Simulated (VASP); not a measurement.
# Hf2Ga (I4/mcm) in VASP: single point with PBEsol

Aim: the single point of Hf2Ga with PBEsol.

All numbers are computed with VASP 6.6.1; they aren't measurements. Logs are shortened: lines on timing, memory, paths and dates and some standing lists are left out, and cuts for length are marked.

## (1) The cell of the first run

Symmetry: I4/mcm, No. 140, tetragonal system. The conventional cell has a = 6.612 Å, b = 6.612 Å, c = 5.246 Å, α = 90.00°, β = 90.00°, γ = 90.00°. Within 3.7 Å of Hf (site symmetry m2m) lie 4 Ga at 2.83 Å and 11 Hf at 2.88 to 3.54 Å. Within 3.5 Å of Ga (site symmetry 422) lie 2 Ga at 2.62 Å and 8 Hf at 2.83 Å.

## (2) Single point, PBEsol

POSCAR reads:

```
Hf2Ga
1.0
   -3.3058201671      3.3058201671      2.6230722630
    3.3058201671     -3.3058201671      2.6230722630
    3.3058201671      3.3058201671     -2.6230722630
Hf Ga
4 2
Direct
    0.1540640022      0.6540640022      0.8081280043
    0.6540640022      0.8459359978      0.5000000000
    0.8459359978      0.3459359978      0.1918719957
    0.3459359978      0.1540640022      0.5000000000
    0.7500000000      0.7500000000      0.0000000000
    0.2500000000      0.2500000000      0.0000000000
```

INCAR.step1 reads:

```
  ALGO = Fast
  EDIFF = 1E-7
  ENCUT = 520
  GGA = PS
  ISIF = 2
  ISMEAR = 0
  LASPH = T
  LCHARG = T
  LMAXMIX = 4
  LREAL = F
  LWAVE = F
  NBANDS = 42
  NELM = 100
  PREC = Accurate
  SIGMA = 0.1
```

KPOINTS.step1 reads:

```
k-points
0
Gamma
  8 8 8
```

INCAR.step2 reads:

```
  ALGO = Fast
  EDIFF = 1E-7
  ENCUT = 520
  GGA = PS
  ICHARG = 11
  ISIF = 2
  ISMEAR = -5
  LASPH = T
  LCHARG = F
  LMAXMIX = 4
  LORBIT = 11
  LREAL = F
  LWAVE = F
  NBANDS = 42
  NEDOS = 2001
  NELM = 100
  PREC = Accurate
  SIGMA = 0.1
```

KPOINTS.step2 reads:

```
k-points
0
Gamma
  12 12 12
```

Potentials or basis: VASP PAW PBE potentials, release 64 (Hf_pv, Ga_d).

On the command line:

```console
> cat potpaw_PBE.64/Hf_pv/POTCAR potpaw_PBE.64/Ga_d/POTCAR > POTCAR
> cp INCAR.step1 INCAR
> cp KPOINTS.step1 KPOINTS
> mpirun -np 1 vasp_std > vasp.out
> cp INCAR.step2 INCAR
> cp KPOINTS.step2 KPOINTS
> mpirun -np 1 vasp_std > vasp.out
```

OUTCAR:

```text
EDIFF = 1E-7
   ENCUT = 520
   GGA = PS
   ICHARG = 11
   ISIF = 2
   ISMEAR = -5
   LASPH = T
   LORBIT = 11
   LREAL = F
   NELM = 100
   PREC = Accurate

 ion  position               nearest neighbor table
   1  0.154  0.654  0.808-   5 2.83   6 2.83   5 2.83   6 2.83   3 2.88   3 3.18   3 3.18   4 3.32
                             2 3.32   2 3.32   4 3.32   4 3.54   2 3.54   2 3.54   4 3.54
   2  0.654  0.846  0.500-   6 2.83   5 2.83   5 2.83   6 2.83   4 2.88   4 3.18   4 3.18   3 3.32
                             1 3.32   1 3.32   3 3.32   1 3.54   3 3.54   1 3.54   3 3.54
   3  0.846  0.346  0.192-   5 2.83   6 2.83   5 2.83   6 2.83   1 2.88   1 3.18   1 3.18   2 3.32
                             4 3.32   4 3.32   2 3.32   4 3.54   2 3.54   4 3.54   2 3.54
   4  0.346  0.154  0.500-   5 2.83   6 2.83   6 2.83   5 2.83   2 2.88   2 3.18   2 3.18   3 3.32
                             1 3.32   1 3.32   3 3.32   1 3.54   3 3.54   3 3.54   1 3.54
   5  0.750  0.750  0.000-   6 2.62   6 2.62   4 2.83   2 2.83   4 2.83   2 2.83   1 2.83   3 2.83
                             3 2.83   1 2.83
   6  0.250  0.250  0.000-   5 2.62   5 2.62   2 2.83   4 2.83   2 2.83   4 2.83   3 2.83   1 2.83
                             1 2.83   3 2.83

  LATTYP: Found a body centered tetragonal cell.
 ALAT       =     6.6116403342
 C/A-ratio  =     0.7934709483

  Lattice vectors:

 A1 = (  -3.3058201671,   3.3058201671,   2.6230722630)
 A2 = (   3.3058201671,  -3.3058201671,   2.6230722630)
 A3 = (   3.3058201671,   3.3058201671,  -2.6230722630)

Analysis of symmetry for initial positions (statically):
=====================================================================
 Subroutine PRICEL returns:
 Original cell was already a primitive cell.

 Routine SETGRP: Setting up the symmetry group for a
 body centered tetragonal supercell.

 Subroutine GETGRP returns: Found 16 space group operations
 (whereof  8 operations were pure point group operations)
 out of a pool of 16 trial point group operations.

The static configuration has the point symmetry C_4h.
 The point group associated with its full space group is D_4h.

Analysis of symmetry for dynamics (positions and initial velocities):
=====================================================================
 Subroutine PRICEL returns:
 Original cell was already a primitive cell.

 Routine SETGRP: Setting up the symmetry group for a
 body centered tetragonal supercell.

 Subroutine GETGRP returns: Found 16 space group operations
 (whereof  8 operations were pure point group operations)
 out of a pool of 16 trial point group operations.

The dynamic configuration has the point symmetry C_4h.
 The point group associated with its full space group is D_4h.

 Subroutine INISYM returns: Found 16 space group operations
 (whereof  8 operations are pure point group operations),
 and found     1 'primitive' translations

----------------------------------------------------------------------------------------

                                     Primitive cell

  volume of cell :     114.6644

  direct lattice vectors                    reciprocal lattice vectors
    -3.305820167  3.305820167  2.623072263     0.000000000  0.151248397  0.190616174
     3.305820167 -3.305820167  2.623072263     0.151248397  0.000000000  0.190616174
     3.305820167  3.305820167 -2.623072263     0.151248397  0.151248397  0.000000000

  length of vectors
     5.360727754  5.360727754  5.360727754     0.243332290  0.243332290  0.213897534

  position of ions in fractional coordinates (direct lattice)
     0.154064002  0.654064002  0.808128004
     0.654064002  0.845935998  0.500000000
     0.845935998  0.345935998  0.191871996
     0.345935998  0.154064002  0.500000000
     0.750000000  0.750000000  0.000000000
     0.250000000  0.250000000  0.000000000

  ion indices of the primitive-cell ions
   primitive index   ion index
                 1           1
                 2           2
                 3           3
                 4           4
                 5           5
                 6           6

----------------------------------------------------------------------------------------

 KPOINTS: k-points

Automatic generation of k-mesh.
 Grid dimensions read from file:
 generate k-points for:   12   12   12

 Generating k-lattice:

  Cartesian coordinates                     Fractional coordinates (reciprocal lattice)
     0.000000000  0.012604033  0.015884681     0.083333333  0.000000000  0.000000000
     0.012604033  0.000000000  0.015884681     0.000000000  0.083333333  0.000000000
     0.012604033  0.012604033  0.000000000     0.000000000  0.000000000  0.083333333

  Length of vectors
     0.020277691  0.020277691  0.017824794

  Shift w.r.t. Gamma in fractional coordinates (k-lattice)
     0.000000000  0.000000000  0.000000000

 TETIRR: Found   4117 inequivalent tetrahedra from    10368

 Subroutine IBZKPT returns following result:
 ===========================================

 Found    163 irreducible k-points:

 Following reciprocal coordinates:
            Coordinates               Weight
  0.000000  0.000000  0.000000      1.000000
  0.083333 -0.000000  0.000000      8.000000
  0.166667  0.000000  0.000000      8.000000
  0.250000 -0.000000  0.000000      8.000000
  0.333333  0.000000  0.000000      8.000000
  0.416667 -0.000000  0.000000      8.000000
[... 16 lines left out ...]
  0.500000  0.166667  0.000000     16.000000
 -0.416667  0.166667 -0.000000     16.000000
 [... further k-points ...]
   k-points           NKPTS =    163   k-points in BZ     NKDIM =    163   number of bands    NBANDS=     42
   number of dos      NEDOS =   2001   number of ions     NIONS =      6
   total plane-waves  NPLWV =  64000
   dimension x,y,z NGX =    40 NGY =   40 NGZ =   40
   dimension x,y,z NGXF=    80 NGYF=   80 NGZF=   80
   ions per type =               4   2
   NGX,Y,Z   is equivalent  to a cutoff of  12.40, 12.40, 12.40 a.u.
   NGXF,Y,Z  is equivalent  to a cutoff of  24.81, 24.81, 24.81 a.u.
 SYSTEM =  unknown system
   PREC   = accura    normal or accurate (medium, high low for compatibility)
   ISTART =      0    job   : 0-new  1-cont  2-samecut
   ICHARG =     11    charge: 1-file 2-atom 10-const
   ISPIN  =      1    spin polarized calculation?
   LNONCOLLINEAR =      F non collinear calculations
   LSORBIT =      F    spin-orbit coupling
   LASPH  =      T    aspherical Exc in radial PAW
   ENCUT  =  520.0 eV  38.22 Ry    6.18 a.u.   9.97  9.97  9.97*2*pi/ulx,y,z
   NELM   =    100;   NELMIN=  2; NELMDL=  0     # of ELM steps
   EDIFF  = 0.1E-06   stopping-criterion for ELM
   LREAL  =      F    real-space projection
   EDIFFG = 0.1E-05   stopping-criterion for IOM
   NSW    =      0    number of steps for IOM
   IBRION =     -1    ionic relax: 0-MD 1-quasi-New 2-CG
   NFREE  =      0    steps in history (QN), initial steepest desc. (CG)
   ISIF   =      2    stress and relaxation
   ISYM   =      2    0-nonsym 1-usesym 2-fastsym
   POTIM  = 0.5000    time-step for ionic-motion
   TEBEG  =    0.0;   TEEND  =   0.0 temperature during run
   PSTRESS=    0.0 pullay stress
   NELECT =      66.0000    total number of electrons
   NUPDOWN=      -1.0000    fix difference up-down
   EMIN   =  10.00;   EMAX   =-10.00  energy-range for DOS
   EFERMI =   0.00;   METHOD = LEGACY
   ISMEAR =    -5;   SIGMA  =   0.10  broadening in eV -4-tet -1-fermi 0-gaus
   EFERMI_NEDOS =   21; number of points for ismear=-14 and -15
   IALGO  =     68    algorithm
   IMIX   =      4    mixing-type and parameters
     AMIX     =   0.40;   BMIX     =  1.00
     AMIX_MAG =   1.60;   BMIX_MAG =  1.00
  volume/ion in A,a.u.               =      19.11       128.97
  Fermi-wavevector in a.u.,A,eV,Ry     =   1.361800  2.573428 25.231984  1.854499
  Thomas-Fermi vector in A             =   2.488345
   LORBIT       =     11    0 simple, 1 ext, 2 COOP (PROOUT), +10 PAW based schemes
   GGA     = PS    functional components
   LHFCALC =     F    Hartree Fock is set to
   AEXX    =    0.0000 exact exchange contribution
   IVDW    =     0    specifies the selected vdW correction
   LEPSILON=     F    determine dielectric tensor
   LRPA    =     F    only Hartree local field effects (RPA)
 non-spin polarized calculation
 RMM-DIIS sequential band-by-band and
 Fermi weights with tetrahedron method with Bloechl corrections
  energy-cutoff  :      520.00
  volume of cell :      114.66
 maximum number of plane-waves:      3126

 number of electron      66.0000000 magnetization

 Free energy of the ion-electron system (eV)
  ---------------------------------------------------
  ext. energy  EPLUGINS =         0.00000000
  ---------------------------------------------------
  free energy    TOTEN  =       -51.33654802 eV

  energy without entropy =      -51.33654802  energy(sigma->0) =      -51.33654802

 E-fermi :   5.0220     XC(G=0): -11.8330

 val. band max:        5.0365636740   @ k =   0.3333   0.1667   0.1667
 cond. band min:       4.9881480425   @ k =  -0.1667   0.4167   0.1667
 fundamental gap:     -0.0484156315
 Fermi energy:         5.0219569583

 k-point     1 :       0.0000    0.0000    0.0000
  band No.  band energies     occupation
      1     -25.2334      2.00000
      2     -25.2325      2.00000
      3     -25.0539      2.00000
      4     -25.0539      2.00000
      5     -25.0063      2.00000
      6     -25.0063      2.00000
[... 34 lines left out ...]
     41       8.7937      0.00000
     42       9.3650      0.00000

 k-point     2 :       0.0833   -0.0000    0.0000
  band No.  band energies     occupation
      1     -25.2404      2.00000
      2     -25.2308      2.00000
      3     -25.0681      2.00000
      4     -25.0661      2.00000
      5     -24.9980      2.00000
      6     -24.9870      2.00000
[... 34 lines left out ...]
     41       8.8346      0.00000
     42       9.6626      0.00000

 k-point     3 :       0.1667    0.0000    0.0000
  band No.  band energies     occupation
      1     -25.2561      2.00000
      2     -25.2299      2.00000
      3     -25.0894      2.00000
      4     -25.0750      2.00000
      5     -24.9787      2.00000
      6     -24.9573      2.00000
[... 34 lines left out ...]
     41       8.8530      0.00000
     42       9.6893      0.00000

 k-point     4 :       0.2500   -0.0000    0.0000
  band No.  band energies     occupation
      1     -25.2709      2.00000
      2     -25.2365      2.00000
      3     -25.1005      2.00000
      4     -25.0656      2.00000
      5     -24.9590      2.00000
      6     -24.9429      2.00000
[... 844 lines left out ...]
     41       8.9641      0.00000
     42       9.3861      0.00000

 k-point    23 :       0.5000    0.1667    0.0000
  band No.  band energies     occupation
      1     -25.2815      2.00000
      2     -25.2273      2.00000
      3     -25.0906      2.00000
      4     -25.0440      2.00000
      5     -24.9765      2.00000
      6     -24.9613      2.00000
[... 34 lines left out ...]
     41       9.5601      0.00000
     42       9.6662      0.00000

 k-point    24 :      -0.4167    0.1667   -0.0000
  band No.  band energies     occupation
      1     -25.2696      2.00000
      2     -25.2233      2.00000
      3     -25.1015      2.00000
      4     -25.0426      2.00000
      5     -24.9896      2.00000
      6     -24.9641      2.00000
[... 34 lines left out ...]
     41       9.5521      0.00000
     42      10.0490      0.00000

 [... further k-points ...]
[... 5 lines left out ...]
  --------------------------------------------------------------------------------------
  -------------------------------------------------------------------------------------
  Total       -0.2612718     -0.2612718     -0.2759225      0.0000000     -0.0000000      0.0000000
  in kB       -3.6506858     -3.6506858     -3.8553956      0.0000000     -0.0000000      0.0000000
  external PRESSURE =      -3.7189224 kB  Pullay stress =       0.0000000 kB

 VOLUME and BASIS-vectors are now :
 -----------------------------------------------------------------------------
  energy-cutoff  :      520.00
  volume of cell :      114.66
      direct lattice vectors                 reciprocal lattice vectors
    -3.305820167  3.305820167  2.623072263     0.000000000  0.151248397  0.190616174
     3.305820167 -3.305820167  2.623072263     0.151248397  0.000000000  0.190616174
     3.305820167  3.305820167 -2.623072263     0.151248397  0.151248397  0.000000000

 POSITION                                       TOTAL-FORCE (eV/Angst)
 -----------------------------------------------------------------------------------
      4.32444      1.01862      0.00000        -0.016655     -0.016655      0.000000
      2.28720      1.01862      2.62307         0.016655     -0.016655      0.000000
     -1.01862      2.28720      2.62307         0.016655      0.016655     -0.000000
      1.01862      2.28720      0.00000        -0.016655      0.016655      0.000000
      0.00000      0.00000      3.93461         0.000000      0.000000     -0.000000
      0.00000      0.00000      1.31154         0.000000      0.000000     -0.000000
 -----------------------------------------------------------------------------------
    total drift:                               -0.000000     -0.000000      0.000000

  FREE ENERGIE OF THE ION-ELECTRON SYSTEM (eV)
  ---------------------------------------------------
  free  energy   TOTEN  =       -51.3365480206 eV

  energy  without entropy=      -51.3365480206  energy(sigma->0) =      -51.33654802

 total charge

# of ion       s       p       d       tot
------------------------------------------
    1        0.345   6.428   1.554   8.327
    2        0.345   6.428   1.554   8.327
    3        0.345   6.428   1.554   8.327
    4        0.345   6.428   1.554   8.327
    5        0.930   1.029   9.962  11.920
    6        0.930   1.029   9.962  11.920
--------------------------------------------------
tot          3.239  27.770  26.138  57.146
```

Wall time 13 min (1 thread of Intel Xeon 6975P-C (Granite Rapids), shared host); peak memory 0.68 GiB.

Results:

| Quantity | Value |
| --- | --- |
| Valence electrons inside the program's atomic spheres | Hf 8.33; Ga 11.92 |

Caveat: the PAW data sets were made with another functional, which shifts forces and pressure a little; spin-orbit coupling is left out, which moves the levels of the heavy elements.
